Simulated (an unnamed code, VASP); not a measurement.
## Cross-check of MoSe2 between VASP and the unnamed code

One calculation is typed for both programs; each brings its own data sets. How far apart do they land? The cell is taken from a series of runs on this material, whose earlier steps may have relaxed, scaled, displaced or heated it; both programs get it as it stands.

Main program and level: unnamed code; plane waves, with VASP 6.6.1 beside it; LDA.

**1. The starting structure**

It takes space group P6_3/mmc (No. 194, hexagonal). The conventional cell has a = 3.265 Å, b = 3.265 Å, c = 13.372 Å, α = 90.00°, β = 90.00°, γ = 120.00°. Nearest to Se lie 3 Mo at 2.51 Å. Nearest to Mo lie 6 Se at 2.51 Å. Farther neighbours and most contacts between anions are not listed.

**2. The unnamed code: zone-centre phonons, LDA**

The unnamed code runs on its PAW soft_1 files.

Second derivatives magnify differences that forces hide, and they need a tight electronic threshold.

input.yaml reads:

```yaml
crystal:
  lattice:
    - [3.2645046624, 0.0, 0.0]
    - [-1.6322523312, 2.8271439684, 0.0]
    - [0.0, 0.0, 13.3717872461]
  atoms:
    - { symbol: Se, position: [0.3333333333, 0.6666666667, 0.6262790888] }
    - { symbol: Se, position: [0.6666666667, 0.3333333333, 0.1262790888] }
    - { symbol: Se, position: [0.3333333333, 0.6666666667, 0.8737209112] }
    - { symbol: Se, position: [0.6666666667, 0.3333333333, 0.3737209112] }
    - { symbol: Mo, position: [0.3333333333, 0.6666666667, 0.25] }
    - { symbol: Mo, position: [0.6666666667, 0.3333333333, 0.75] }
kpoints:
  mp_grid: { grid: [12, 12, 3] }
hamiltonian:
  xc: lda
  pseudopotentials: { kind: paw, paw: { folder: soft_1 }, xc_functional: pbe }
scf:
  occupations: { method: fixed }
output:
  eigenvalues: true
phonons:
  method: dfpt
  dielectric: true
  rigid_motions: translations
```

Run with:

```console
$ dft run input.yaml --threads 8 --pin off --max-ram 16384MiB --backend cpu --events-out ev --progress --plain --runs-dir out
```

Numbers of over 12 decimals in the logs are rounded to 6 here.

What it wrote:

```text
Engine: dft, aarch64-unknown-linux-gnu
Pseudopotentials: kind: paw
Pseudopotential: Se, paw, valence charge 16, recommended cutoff 420 eV (normal), soft_1/Se.paw
Pseudopotential: Mo, paw, valence charge 14, recommended cutoff 420 eV (normal), soft_1/Mo.paw
Functional definition: SPW92
  exchange = slater_x
  correlation = pw_c
Crystal: 6 atoms, lattice volume = 123.411 Å³
Basis set: ecut = 420 eV, 2457 PW (Γ), exchange–correlation on 48×48×180 points (8 copies of the dense FFT grid, shifted against one another)
Bands: 56, of which v1, the nominal top of the filled ones, is band 46 counted from 1 (45 counted from 0)
Symmetry: 24 space group operations
k-points: 121 of 432 (irreducible under 2 space group operations, time reversal used)
Non-local potential: Se, projectors of the file, l = 0: 2, l = 1: 2, l = 2: 3, l = 3: 1
Non-local potential: Mo, projectors of the file, l = 0: 3, l = 1: 2, l = 2: 2, l = 3: 1
PAW form: soft (Blöchl's): semilocal exchange-correlation on the pseudo side does not see the compensation charge
PAW frozen core: Se, regenerated for the run's functional, and the local potential with it (the file was generated under x = pbe(κ = 0.804, μ = 0.219515), c = pbe(β = 0.066725))
PAW frozen core: Mo, regenerated for the run's functional, and the local potential with it (the file was generated under x = pbe(κ = 0.804, μ = 0.219515), c = pbe(β = 0.066725))
PAW one-centre angular grid: Se, 590 points (default); XC on 64 Gauss nodes
PAW one-centre angular grid: Mo, 590 points (default); XC on 64 Gauss nodes
Initial density: superposition of atomic densities (chi_scale 0.1, normalization cell, long waves kept (reshape's long-wave potential 0.10 eV rms))
Initial wavefunctions: pseudopotential atomic-orbital guess
Functional: x = slater, c = lda
SCF iter   1: F=—  HF=-31224.807782 eV  |F-HF|=—  |Δ(HF+E_count)|=         —  Δρ=4.27e-2  dr2=5.79e0  ethr=3.10e-3  ⟨swp⟩=4.9  Hψ=20879  notcnv=0  defer=819
preconditioner: auto → Resta (q_TF=auto, 2.598 Å⁻¹)  ε∞=6.1  [insulator: Δε(μ)=0.875 eV  Ē_g=8.847 eV  n_scr=40 (ndim 8)  ℏωp=20.1 eV  f_vac=0.048  ε∞_Penn≈6.1]
SCF iter   2: F=—  HF=-31223.651704 eV  |F-HF|=—  |Δ(HF+E_count)|=    1.16e0  Δρ=2.57e-2  dr2=1.49e0  ethr=3.10e-3  ⟨swp⟩=2.0  Hψ=9487  notcnv=0  defer=586
SCF iter   3: F=—  HF=-31223.239815 eV  |F-HF|=—  |Δ(HF+E_count)|=   4.12e-1  Δρ=1.18e-2  dr2=5.20e-1  ethr=1.62e-3  ⟨swp⟩=2.7  Hψ=9779  notcnv=0  defer=540
SCF iter   4: F=—  HF=-31223.172443 eV  |F-HF|=—  |Δ(HF+E_count)|=   6.74e-2  Δρ=3.27e-3  dr2=1.81e-2  ethr=5.65e-4  ⟨swp⟩=2.0  Hψ=8085  notcnv=0  defer=911
SCF iter   5: F=—  HF=-31223.169143 eV  |F-HF|=—  |Δ(HF+E_count)|=   3.30e-3  Δρ=7.35e-4  dr2=2.02e-3  ethr=1.97e-5  ⟨swp⟩=2.5  Hψ=11491  notcnv=0  defer=968
SCF iter   6: F=—  HF=-31223.169089 eV  |F-HF|=—  |Δ(HF+E_count)|=   5.36e-5  Δρ=2.37e-4  dr2=9.24e-5  ethr=2.20e-6  ⟨swp⟩=2.0  Hψ=12018  notcnv=0  defer=966
SCF iter   7: F=—  HF=-31223.169042 eV  |F-HF|=—  |Δ(HF+E_count)|=   4.79e-5  Δρ=9.05e-5  dr2=1.88e-5  ethr=1.00e-7  ⟨swp⟩=2.0  Hψ=11858  notcnv=0  defer=343
SCF iter   8: F=—  HF=-31223.169042 eV  |F-HF|=—  |Δ(HF+E_count)|=   9.02e-7  Δρ=4.06e-5  dr2=1.58e-6  ethr=2.04e-8  ⟨swp⟩=2.0  Hψ=11848  notcnv=0  defer=242
SCF iter   9: F=—  HF=-31223.169037 eV  |F-HF|=—  |Δ(HF+E_count)|=   5.14e-6  Δρ=7.13e-6  dr2=4.61e-8  ethr=1.71e-9  ⟨swp⟩=2.0  Hψ=8500  notcnv=0  defer=242
SCF iter  10: F=—  HF=-31223.169037 eV  |F-HF|=—  |Δ(HF+E_count)|=   4.93e-8  Δρ=1.79e-6  dr2=2.97e-9  ethr=5.01e-11  ⟨swp⟩=2.0  Hψ=8548  notcnv=0  defer=242
SCF iter  11: F=—  HF=-31223.169037 eV  |F-HF|=—  |Δ(HF+E_count)|=   1.30e-9  Δρ=4.47e-7  dr2=1.52e-10  ethr=3.23e-12  ⟨swp⟩=2.0  Hψ=11847  notcnv=0  defer=242
SCF iter  12: F=-31223.169037 eV  HF=-31223.169037 eV  |F-HF|=2.55e-11  |Δ(HF+E_count)|=  5.09e-11  Δρ=1.19e-7  dr2=3.48e-11  ethr=1.00e-12  ⟨swp⟩=13.9  Hψ=37748  notcnv=0
SCF 1 converged in 12 iterations: F = -31223.169037 eV  dr2 = 3.48e-11
  greatest PAW one-centre occupation: 1.000 electrons in one spin orbital (limit 2), on the Se atom at site 2 (counted from 0), in its partial waves of l = 2
NSCF: frozen V_eff on 4 k-points
DFPT response loops at Γ: preconditioner auto → Resta (q_TF=auto, 2.598 Å⁻¹)  ε∞=7.7 (no band partly filled); β = 1.00, the filter's whole step (`scf.mixing.beta` (0.50) is not read by the response loops at its default; to damp them type it under 1.00, their step now; it binds the ground state too); Broyden in place of MSR1
── the response to a field inside a basis, on 12×12×4 k-points: an SCF that follows is theirs, and a resumed run solves both again ──
Bands: 47, of which v1, the nominal top of the filled ones, is band 46 counted from 1 (45 counted from 0)
k-points: 84 of 576 (irreducible under 8 space group operations)
Initial density: handed on by an earlier stage of this run
Initial wavefunctions: pseudopotential atomic-orbital guess (no wavefunctions were taken with the density)
Eigensolver: Dense (84 Hₖ)
SCF iter   1: F=—  HF=-31222.954455 eV  |F-HF|=—  |Δ(HF+E_count)|=         —  Δρ=4.94e-4  dr2=1.12e-4  ethr=1.00e-1
preconditioner: auto → Resta (q_TF=auto, 2.598 Å⁻¹)  ε∞=9.6  [insulator: Δε(μ)=1.050 eV  Ē_g=6.826 eV  n_scr=40 (ndim 8)  ℏωp=20.1 eV  f_vac=0.081  ε∞_Penn≈9.6]
SCF iter   2: F=—  HF=-31222.954471 eV  |F-HF|=—  |Δ(HF+E_count)|=   1.55e-5  Δρ=2.87e-4  dr2=4.31e-5  ethr=1.22e-7
SCF iter   3: F=—  HF=-31222.954481 eV  |F-HF|=—  |Δ(HF+E_count)|=   9.55e-6  Δρ=7.78e-5  dr2=1.42e-5  ethr=4.68e-8
SCF iter   4: F=—  HF=-31222.954478 eV  |F-HF|=—  |Δ(HF+E_count)|=   2.29e-6  Δρ=2.15e-5  dr2=6.18e-7  ethr=1.54e-8
SCF iter   5: F=-31222.954478 eV  HF=-31222.954478 eV  |F-HF|=1.70e-8  |Δ(HF+E_count)|=   7.63e-8  Δρ=7.31e-6  dr2=6.82e-8  ethr=6.72e-10
SCF 1 converged in 5 iterations: F = -31222.954478 eV  dr2 = 6.82e-8
  greatest PAW one-centre occupation: 1.000 electrons in one spin orbital (limit 2), on the Se atom at site 1 (counted from 0), in its partial waves of l = 2
DFPT response loops at Γ: preconditioner auto → Resta (q_TF=auto, 2.598 Å⁻¹)  ε∞=7.6 (no band partly filled); β = 1.00, the filter's whole step (`scf.mixing.beta` (0.50) is not read by the response loops at its default; to damp them type it under 1.00, their step now; it binds the ground state too); Broyden in place of MSR1
SCF converged after 12 iterations
Free energy (F): -31223.169037 eV
Harris-Foulkes:  -31223.169037 eV  (|F-HF|=2.55e-11)
Internal energy: -31223.169037 eV  (E = F + TS)
E sigma→0 (E₀):  -31223.169037 eV
Fermi energy:    11.320642 eV
--- Per-component energies (eV) ---
  E_band       = -1723.601358
  E_kinetic    = 1294.385894
  E_local      = -13414.207905  (includes V_loc(G=0)·N_el)
  E_nonlocal   = -1093.388222
  E_hartree    = 6698.984235
  E_xc         = -691.962690
  E_vxc        = -804.186876  (∫ρ·V_xc dr)
  E_paw        = -14383.450298  (= ΣΔE_a)
  E_vpaw       = -1104.171465  (= ΣTr[D̂ρ^β])
  E_aug_tail   = -0.001428  (compensation charges beyond the density's cutoff)
  E_ewald      = -9643.343694
  E_core_change = 9.815071  (= ΣΔE_core)
  E_smearing   = -0.000000  (= −TS)
  E_closure    = 0.000000  (closes the sum)
  Σ components = -31223.169037   (vs F -31223.169037, Δ=0.00e0)
--- Band table (eV; the first three rows and the last of 121) ---
  k-point 0: bands = [... 42 lower, 9.9244, 10.3130, 10.3136, 11.3206, 14.0283, 14.0283, 14.0691, 14.0691, ... 6 higher]
  k-point 1: bands = [... 42 lower, 9.9178, 9.9178, 10.9135, 11.2282, 14.0348, 14.0348, 14.0540, 14.0540, ... 6 higher]
  k-point 2: bands = [... 42 lower, 9.9326, 10.3372, 10.6207, 11.1958, 13.7655, 13.7926, 13.8435, 13.9770, ... 6 higher]
  k-point 120: bands = [... 42 lower, 9.3244, 9.4483, 10.5895, 10.6412, 12.7892, 13.0597, 13.4696, 13.5200, ... 6 higher]
--- Phonons (Γ-DFPT): 4 representative perturbations + reference, on 121 of 432 k-points (Σ response iterations 15) ---
  k mesh reduced under 2 symmetry operations, with k and −k counted as one. Each operation leaves every solved perturbation unchanged. A smaller set is not considered because the run solves the response to a homogeneous field
  ASR residual: 2.053e-4 → 0.000e0 eV/Å²; symmetrization residual: 7.922e-5 eV/Å²
  ASR residual per site (eV/Å²): 2.02e-5 2.02e-5 2.02e-5 2.02e-5 2.05e-4 2.05e-4
  Γ frequencies (cm⁻¹): 0.00 0.00 0.00 18.32 18.32 19.51 168.49 168.49 169.13 169.13 242.05 242.19 287.80 287.80 287.83 287.83 352.37 354.42
  ε∞ (high-frequency dielectric tensor):
       15.946734     0.000000     0.000000
        0.000000    15.946734     0.000000
        0.000000     0.000000     6.831666
  ε⁰ (static dielectric tensor: ions relaxed, cell fixed):
       16.504558    -0.000000    -0.000000
       -0.000000    16.504558     0.000000
       -0.000000     0.000000     6.915242
  ε⁰ − ε∞ (ionic part):
        0.557824    -0.000000    -0.000000
       -0.000000     0.557824     0.000000
       -0.000000     0.000000     0.083577
  softest optical mode at Γ: 18.32 cm⁻¹; the repairs (sum rule, projections) moved no ω² at Γ by more than (2.34 cm⁻¹)²
  Born effective charges Z* (e; rows j = field, columns β = displacement):
    site 0:
         0.92994   -0.00000    0.00000
         0.00000    0.92994   -0.00000
        -0.00000   -0.00000    0.44067
    site 1:
         0.92994   -0.00000    0.00000
        -0.00000    0.92994    0.00000
        -0.00000    0.00000    0.44067
    site 2:
         0.92994   -0.00000   -0.00000
         0.00000    0.92994    0.00000
         0.00000    0.00000    0.44067
    site 3:
         0.92994   -0.00000   -0.00000
        -0.00000    0.92994   -0.00000
         0.00000   -0.00000    0.44067
    site 4:
        -1.85989   -0.00000   -0.00000
         0.00000   -1.85989    0.00000
         0.00000    0.00000   -0.88134
    site 5:
[...]
Z* charge neutrality: 3.334e-2 e pre-enforcement
  solved inside a basis spanned on kpoints, on 12×12×4 k-points, its susceptibility summed on 16×16×4: ε∞ is read to err by 9.4e-2, Z* by 2.7e-2 e (field_mesh: kpoints solves on kpoints); Z* is corrected for what the basis lacks
  optical modes at Γ without the LO–TO term, one row a degenerate level:
      ω (cm⁻¹)  modes    IR ((D/Å)²/amu)
[...]
optical modes at Γ + LO–TO along q̂ = [1.0000, 0.0000, 0.0000]:
      ω (cm⁻¹)  modes    IR ((D/Å)²/amu)
[...]
optical modes at Γ + LO–TO along q̂ = [0.0000, 1.0000, 0.0000]:
      ω (cm⁻¹)  modes    IR ((D/Å)²/amu)
[...]
optical modes at Γ + LO–TO along q̂ = [0.0000, 0.0000, 1.0000]:
      ω (cm⁻¹)  modes    IR ((D/Å)²/amu)
[...]
168.49      2             0.0000
        169.13      2             0.0000
        242.05      1             0.0000
        242.19      1             0.0000
        287.80      2             0.0000
        287.83      2             5.3481
        354.42      1             0.0000
        354.52      1             0.6005
```

Elapsed: 2.6 min, on 8 threads of Arm Neoverse V1, shared host; peak memory 3.5 GiB.

In the SCF lines HF is the Harris–Foulkes energy and dr2 the Hartree energy of the density residual, in eV; the loop may stop once dr2 is under the threshold and the program's other checks hold. Hψ counts applications of the Hamiltonian.

(Continued in part 2 of 3.)

[Lines on the potential files, build, host, timing and source positions are cut from VASP's logs without a mark.]

[Logs are printed without paths, hosts, clocks, repeated set-up lines and the standing remarks that a program may print on its own settings, such as how far it seeks lower states.]

[Hosts, paths, dates, database ids (printed as entryN), source tags and the programs' standing remarks are cut or masked in the printed files.]

[VASP runs that did not converge can be left out without a line of their own.]
